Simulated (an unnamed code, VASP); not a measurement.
# CrSiTe3 in two plane-wave programs

One calculation is typed for both programs; each brings its own data sets and cutoff. How far apart do they land?

Main program and level: unnamed code; plane waves, with VASP 6.6.1 beside it; single point at PBE, DFT+U.

### 1. The structure

The structure is trigonal, space group R-3 (No. 148). The conventional cell has a = 6.831 Å, b = 6.831 Å, c = 21.773 Å, α = 90.00°, β = 90.00°, γ = 120.00°. Cr has 6 Te at 2.79 to 2.80 Å nearest. Nearest to Si lie 1 Si at 2.27 Å and 3 Te at 2.53 Å. Nearest to Te lie 1 Si at 2.53 Å and 2 Cr at 2.79 to 2.80 Å. Nearest to Te lie 1 Si at 2.53 Å and 2 Cr at 2.79 to 2.80 Å. Farther neighbours and most contacts between anions are not listed.

### 2. VASP: single point, PBE, DFT+U

A single point gives forces, pressure and levels at one fixed geometry, so differences don't come from the geometry; what else differs is listed under the comparison.

Lines of VASP's logs that name or quote its potential files are left out.

The input, INCAR:

```
SYSTEM = CrSiTe3
PREC = Normal
ENCUT = 350
EDIFF = 1E-06
NELM = 150
ISMEAR = -1
SIGMA = 0.05
LREAL = Auto
ALGO = Normal
GGA = PE
NBANDS = 88
ISPIN = 2
MAGMOM = 3 -3 3 -3 0 0 0 0 0 0 0 0 0 0 0 0 0 0 0 0
LDAU = .TRUE.
LDAUTYPE = 2
LDAUL = 2 -1 -1
LDAUU = 3.5 0 0
LDAUJ = 0 0 0
LDAUPRINT = 1
LASPH = .TRUE.
LMAXMIX = 4
LORBIT = 11
LWAVE = .FALSE.
LCHARG = .FALSE.
KPAR = 4
AMIX = 0.2
BMIX = 1E-04
AMIX_MAG = 0.8
BMIX_MAG = 1E-04
```

The input, POSCAR:

```
CrSiTe3
1.0
    3.4152614328      1.9718021076      7.2576780084
   -3.4152614328      1.9718021076      7.2576780084
    0.0000000000     -7.8872084304     14.5153560168
Cr Si Te
4 4 12
Direct
    0.6661873000      0.6661873000      0.3330936500
    0.6661873000      0.6661873000      0.8330936500
    0.3338127000      0.3338127000      0.1669063500
    0.3338127000      0.3338127000      0.6669063500
    0.0522024200      0.0522024200      0.0261012100
    0.0522024200      0.0522024200      0.5261012100
    0.9477975800      0.9477975800      0.4738987900
    0.9477975800      0.9477975800      0.9738987900
    0.7211835100      0.0776504400      0.2198738950
    0.7211835100      0.0776504400      0.7198738950
    0.4397477900      0.7211835100      0.0388252200
    0.4397477900      0.7211835100      0.5388252200
    0.0776504400      0.4397477900      0.3605917550
    0.0776504400      0.4397477900      0.8605917550
    0.9223495600      0.5602522100      0.1394082450
    0.9223495600      0.5602522100      0.6394082450
    0.5602522100      0.2788164900      0.4611747800
    0.5602522100      0.2788164900      0.9611747800
    0.2788164900      0.9223495600      0.2801261050
    0.2788164900      0.9223495600      0.7801261050
```

The input, KPOINTS:

```
Automatic mesh
0
Gamma
6 6 3
0 0 0
```

Potentials, in the order of the species: Cr_pv, Si and Te (PBE family, release 64).

On the command line:

```bash
$ mpirun -np 4 vasp_std
```

Numbers of over 12 decimals in the logs are rounded to 6 here.

The program printed:

```text
[banner, memory and clock lines left out]
running    4 mpi-ranks, on    1 nodes
 distrk:  each k-point on    1 cores,    4 groups
 distr:  one band on    1 cores,    1 groups

 POSCAR found type information on POSCAR CrSiTe
 POSCAR found :  3 types and      20 ions
 LDA part: xc-table for (Slater+PW92), standard interpolation
|                                                                             |
|           W    W    AA    RRRRR   N    N  II  N    N   GGGG   !!!           |
|           W    W   A  A   R    R  NN   N  II  NN   N  G    G  !!!           |
|           W    W  A    A  R    R  N N  N  II  N N  N  G       !!!           |
|           W WW W  AAAAAA  RRRRR   N  N N  II  N  N N  G  GGG   !            |
|           WW  WW  A    A  R   R   N   NN  II  N   NN  G    G                |
|           W    W  A    A  R    R  N    N  II  N    N   GGGG   !!!           |
|                                                                             |
|     Your reciprocal lattice and k-lattice belong to different lattice       |
|     classes:                                                                |
|                                                                             |
|        The reciprocal lattice is base-centered monoclinic,                  |
|        whereas your k-lattice is rhombohedral (trigonal).                   |
|                                                                             |
|     Results are often still useful ...                                      |
|                                                                             |

 POSCAR, INCAR and KPOINTS ok, starting setup
 FFT: planning ... GRIDC
 FFT: planning ... GRID_SOFT
 FFT: planning ... GRID
 WAVECAR not read
 entering main loop
       N       E                     dE             d eps       ncg     rms          rms(c)
DAV:   1     0.774023131911E+03    0.77402E+03   -0.49102E+04 23248   0.976E+02
DAV:   2    -0.102089114518E+02   -0.78423E+03   -0.74916E+03 23624   0.250E+02
DAV:   3    -0.895203173127E+02   -0.79311E+02   -0.77620E+02 25408   0.755E+01
DAV:   4    -0.925512782888E+02   -0.30310E+01   -0.30035E+01 24176   0.146E+01
DAV:   5    -0.926685543331E+02   -0.11728E+00   -0.11718E+00 27184   0.310E+00    0.291E+01
DAV:   6    -0.931634583799E+02   -0.49490E+00   -0.52425E+01 26456   0.296E+01    0.255E+01
DAV:   7    -0.923029683022E+02    0.86049E+00   -0.13759E+01 26416   0.182E+01    0.147E+01
DAV:   8    -0.927609782845E+02   -0.45801E+00   -0.19948E+00 24448   0.574E+00    0.100E+01
DAV:   9    -0.927421495452E+02    0.18829E-01   -0.84444E-01 24632   0.320E+00    0.546E+00
DAV:  10    -0.928831689225E+02   -0.14102E+00   -0.39017E-01 25200   0.399E+00    0.237E+00
DAV:  11    -0.928926201734E+02   -0.94513E-02   -0.50633E-02 24952   0.108E+00    0.138E+00
DAV:  12    -0.928921340020E+02    0.48617E-03   -0.18358E-02 26432   0.662E-01    0.925E-01
DAV:  13    -0.928936996863E+02   -0.15657E-02   -0.48346E-03 25136   0.238E-01    0.473E-01
DAV:  14    -0.928934955102E+02    0.20418E-03   -0.10128E-03 25200   0.193E-01    0.196E-01
DAV:  15    -0.928935162871E+02   -0.20777E-04   -0.19188E-04 22432   0.474E-02    0.923E-02
DAV:  16    -0.928935148276E+02    0.14595E-05   -0.37965E-05 22632   0.199E-02    0.444E-02
DAV:  17    -0.928935115759E+02    0.32517E-05   -0.92959E-06 22568   0.965E-03    0.294E-02
DAV:  18    -0.928935102501E+02    0.13258E-05   -0.39287E-06 21264   0.857E-03    0.157E-02
DAV:  19    -0.928935091068E+02    0.11433E-05   -0.92427E-07 13376   0.290E-03    0.592E-03
DAV:  20    -0.928935086225E+02    0.48428E-06   -0.32268E-07 13104   0.266E-03
   1 F= -.92893509E+02 E0= -.92893460E+02  d E =-.977255E-04  mag=    -0.0000
```

Hardware: 4 MPI ranks of Intel Xeon Platinum 8488C (Sapphire Rapids), shared host.

Parts of OUTCAR (step 2):

```text
ion  position               nearest neighbor table
   1  0.666  0.666  0.333-  13 2.79   9 2.79  12 2.79  19 2.80  15 2.80  17 2.80
   2  0.666  0.666  0.833-  14 2.79  10 2.79  11 2.79  20 2.80  16 2.80  18 2.80
   3  0.334  0.334  0.167-  15 2.79  19 2.79  18 2.79   9 2.80  13 2.80  11 2.80
   4  0.334  0.334  0.667-  16 2.79  20 2.79  17 2.79  10 2.80  14 2.80  12 2.80
   5  0.052  0.052  0.026-   8 2.27  11 2.53  14 2.53   9 2.53
   6  0.052  0.052  0.526-   7 2.27  12 2.53  13 2.53  10 2.53
   7  0.948  0.948  0.474-   6 2.27  17 2.53  16 2.53  19 2.53
   8  0.948  0.948  0.974-   5 2.27  18 2.53  15 2.53  20 2.53
   9  0.721  0.078  0.220-   5 2.53   1 2.79   3 2.80
  10  0.721  0.078  0.720-   6 2.53   2 2.79   4 2.80
  11  0.440  0.721  0.039-   5 2.53   2 2.79   3 2.80
  12  0.440  0.721  0.539-   6 2.53   1 2.79   4 2.80
  13  0.078  0.440  0.361-   6 2.53   1 2.79   3 2.80
  14  0.078  0.440  0.861-   5 2.53   2 2.79   4 2.80
  15  0.922  0.560  0.139-   8 2.53   3 2.79   1 2.80
  16  0.922  0.560  0.639-   7 2.53   4 2.79   2 2.80
  17  0.560  0.279  0.461-   7 2.53   4 2.79   1 2.80
  18  0.560  0.279  0.961-   8 2.53   3 2.79   2 2.80
  19  0.279  0.922  0.280-   7 2.53   3 2.79   1 2.80
  20  0.279  0.922  0.780-   8 2.53   4 2.79   2 2.80

  LATTYP: Found a base centered monoclinic cell.
 ALAT       =    15.0415283299
 B/A-ratio  =     0.4541109597
 C/A-ratio  =     0.7865432545
 COS(beta)  =    -0.2621810848

 Subroutine GETGRP returns: Found  2 space group operations
 (whereof  2 operations were pure point group operations)

The static configuration has the point symmetry S_2 .

 Found     56 irreducible k-points:

   k-points           NKPTS =     56   k-points in BZ     NKDIM =     56   number of bands    NBANDS=     88

   dimension x,y,z NGX =    40 NGY =   40 NGZ =   80
   dimension x,y,z NGXF=    80 NGYF=   80 NGZF=  160

   ENCUT  =  350.0 eV  25.72 Ry    5.07 a.u.  12.60 12.60 25.20*2*pi/ulx,y,z

   NELECT =     136.0000    total number of electrons

 k-points in reciprocal lattice and weights: Automatic mesh
   0.00000000  0.00000000  0.00000000       0.009
   0.16666667  0.00000000  0.00000000       0.019
   0.00000000 -0.16666667  0.00000000       0.019
   0.33333333 -0.00000000  0.00000000       0.019
   0.00000000 -0.33333333  0.00000000       0.019
   0.50000000  0.00000000  0.00000000       0.009
   0.00000000  0.50000000  0.00000000       0.009
   0.16666667  0.16666667  0.00000000       0.019
   0.33333333  0.16666667  0.00000000       0.019
[...]
0.33333333  0.16666667 -0.33333333       0.019
  -0.16666667 -0.16666667  0.33333333       0.019

atom =   1  type =  1  l = 2

 onsite density matrix

spin component  1

  0.7854  0.1711 -0.0002  0.0023  0.0003
[...]
k-point     2 :       0.1667    0.0000    0.0000
  band No.  band energies     occupation
    ...
     64       4.2678      1.00000
     65       4.3413      1.00000
     66       4.3582      1.00000
     67       4.6197      1.00000
     68       4.7802      0.99999
     69       5.9034      0.00003
     70       6.1045      0.00000
     71       6.1328      0.00000
     72       6.3068      0.00000
     73       6.7933      0.00000
    ...

 k-point     3 :       0.0000   -0.1667    0.0000
  band No.  band energies     occupation
    ...
     64       4.2339      1.00000
     65       4.3020      1.00000
     66       4.4454      1.00000
     67       4.6161      1.00000
     68       4.7785      0.99999
     69       5.9813      0.00001
     70       6.0234      0.00000
     71       6.2072      0.00000
     72       6.2249      0.00000
     73       6.8040      0.00000
    ...

 k-point     4 :       0.3333   -0.0000    0.0000
  band No.  band energies     occupation
    ...
     64       4.1089      1.00000
     65       4.2060      1.00000
     66       4.2474      1.00000
     67       4.4279      1.00000
     68       4.6039      1.00000
     69       5.8973      0.00003
     70       6.0619      0.00000
     71       6.1149      0.00000
     72       6.1393      0.00000
     73       6.7524      0.00000
    ...

 k-point     5 :       0.0000   -0.3333    0.0000
  band No.  band energies     occupation
    ...
     64       4.0687      1.00000
     65       4.2300      1.00000
     66       4.2841      1.00000
     67       4.3945      1.00000
     68       4.5743      1.00000
     69       5.9100      0.00002
     70       5.9635      0.00001
     71       6.0961      0.00000
     72       6.1923      0.00000
     73       6.7765      0.00000
    ...

 k-point     6 :       0.5000    0.0000    0.0000
  band No.  band energies     occupation
    ...
     64       3.9379      1.00000
     65       3.9994      1.00000
     66       4.0571      1.00000
     67       4.4733      1.00000
     68       4.5481      1.00000
     69       5.9136      0.00002
     70       5.9725      0.00001
     71       6.0364      0.00000
     72       6.1511      0.00000
     73       6.7926      0.00000
    ...

 spin component 2
 k-point     1 :       0.0000    0.0000    0.0000
  band No.  band energies     occupation
    ...
     64       4.1696      1.00000
     65       4.4990      1.00000
     66       4.6220      1.00000
     67       4.9918      0.99955
     68       5.0022      0.99945
     69       5.9979      0.00000
     70       6.0747      0.00000
     71       6.1522      0.00000
     72       6.3346      0.00000
     73       6.8846      0.00000
    ...

  Total        6.2644197      5.5008510      8.2889849     -0.0020861      0.0382091     -0.2477428
  in kB       17.1129629     15.0270677     22.6436121     -0.0056989      0.1043785     -0.6767766
  external PRESSURE =      18.2612142 kB  Pullay stress =       0.0000000 kB

  energy-cutoff  :      350.00
  volume of cell :      586.50
      direct lattice vectors                 reciprocal lattice vectors
     3.415261433  1.971802108  7.257678008     0.146401677  0.084525047  0.045928372
    -3.415261433  1.971802108  7.257678008    -0.146401677  0.084525047  0.045928372
     0.000000000 -7.887208430 14.515356017     0.000000000 -0.084525047  0.022964186

 POSITION                                       TOTAL-FORCE (eV/Angst)
 -----------------------------------------------------------------------------------
      0.00000     -0.00000     14.50492        -0.000841     -0.017800     -0.009855
      0.00000     -3.94360     21.76260        -0.000841     -0.017800     -0.009855
      0.00000      0.00000      7.26812         0.000841      0.017800      0.009855
      0.00000     -3.94360     14.52579         0.000841      0.017800      0.009855
      0.00000      0.00000      1.13661         0.027235     -0.002498      0.009563
      0.00000     -3.94360      8.39428         0.027235     -0.002498      0.009563
      0.00000      0.00000     20.63643        -0.027235      0.002498     -0.009563
      0.00000     -3.94360     27.89411        -0.027235      0.002498     -0.009563
      2.19783     -0.15905      8.98923        -0.031522     -0.026629      0.301266
      2.19783     -4.10265     16.24691        -0.031522     -0.026629      0.301266
     -0.96118      1.98290      8.98923        -0.024384     -0.017537      0.364354
     -0.96118     -1.96070     16.24691        -0.024384     -0.017537      0.364354
     -1.23666     -1.82386      8.98923        -0.001411      0.045961      0.300392
     -1.23666     -5.76746     16.24691        -0.001411      0.045961      0.300392
      1.23666      1.82386     12.78381         0.001411     -0.045961     -0.300392
      1.23666     -2.11975     20.04148         0.001411     -0.045961     -0.300392
      0.96118     -1.98290     12.78381         0.024384      0.017537     -0.364354
      0.96118     -5.92651     20.04148         0.024384      0.017537     -0.364354
     -2.19783      0.15905     12.78381         0.031522      0.026629     -0.301266
     -2.19783     -3.78456     20.04148         0.031522      0.026629     -0.301266
 -----------------------------------------------------------------------------------
    total drift:                               -0.000000     -0.000000      0.000000

  FREE ENERGIE OF THE ION-ELECTRON SYSTEM (eV)
  ---------------------------------------------------
  free  energy   TOTEN  =       -92.8935086225 eV

  energy  without entropy=      -92.8934108971  energy(sigma->0) =      -92.89345976

 total charge
# of ion       s       p       d       tot
------------------------------------------
    1        0.253   6.212   4.044  10.509
    2        0.253   6.212   4.044  10.509
    3        0.253   6.212   4.044  10.509
    4        0.253   6.212   4.044  10.509
    5        0.773   0.861   0.000   1.634
    6        0.773   0.861   0.000   1.634
    7        0.773   0.861   0.000   1.634
    8        0.773   0.861   0.000   1.634
    9        1.381   1.999   0.035   3.415
   10        1.381   1.999   0.035   3.415
   11        1.380   2.002   0.035   3.418
   12        1.380   2.002   0.035   3.418
   13        1.381   1.999   0.035   3.415
   14        1.381   1.999   0.035   3.415
   15        1.381   1.999   0.035   3.415
   16        1.381   1.999   0.035   3.415
   17        1.380   2.002   0.035   3.418
   18        1.380   2.002   0.035   3.418
   19        1.381   1.999   0.035   3.415
   20        1.381   1.999   0.035   3.415
--------------------------------------------------
tot         20.676  52.295  16.594  89.565

 magnetization (x)
# of ion       s       p       d       tot
------------------------------------------
    1        0.043   0.040   3.398   3.481
    2       -0.043  -0.040  -3.398  -3.481
    3        0.043   0.040   3.398   3.481
    4       -0.043  -0.040  -3.398  -3.481
    5       -0.000   0.001   0.000   0.001
    6        0.000  -0.001   0.000  -0.001
    7       -0.000   0.001   0.000   0.001
    8        0.000  -0.001   0.000  -0.001
    9       -0.003  -0.133   0.004  -0.132
   10        0.003   0.133  -0.004   0.132
   11        0.000   0.001   0.000   0.001
   12       -0.000  -0.001  -0.000  -0.001
   13       -0.003  -0.133   0.004  -0.132
   14        0.003   0.133  -0.004   0.132
   15       -0.003  -0.133   0.004  -0.132
   16        0.003   0.133  -0.004   0.132
   17        0.000   0.001   0.000   0.001
   18       -0.000  -0.001  -0.000  -0.001
   19       -0.003  -0.133   0.004  -0.132
   20        0.003   0.133  -0.004   0.132
--------------------------------------------------
tot         -0.000   0.000   0.000  -0.000
```

The run ends at a pressure of 1.83 GPa, with forces up to 0.37 eV/Å.

(Part 1 of 2 ends here.)

[Lines on the potential files, build, host, timing and source positions are cut from VASP's logs without a mark.]

[Logs are printed without paths, hosts, clocks, repeated set-up lines and the standing remarks that a program may print on its own settings, such as how far it seeks lower states.]

[Hosts, paths, dates, database ids (printed as entryN), source tags and the programs' standing remarks are cut or masked in the printed files.]
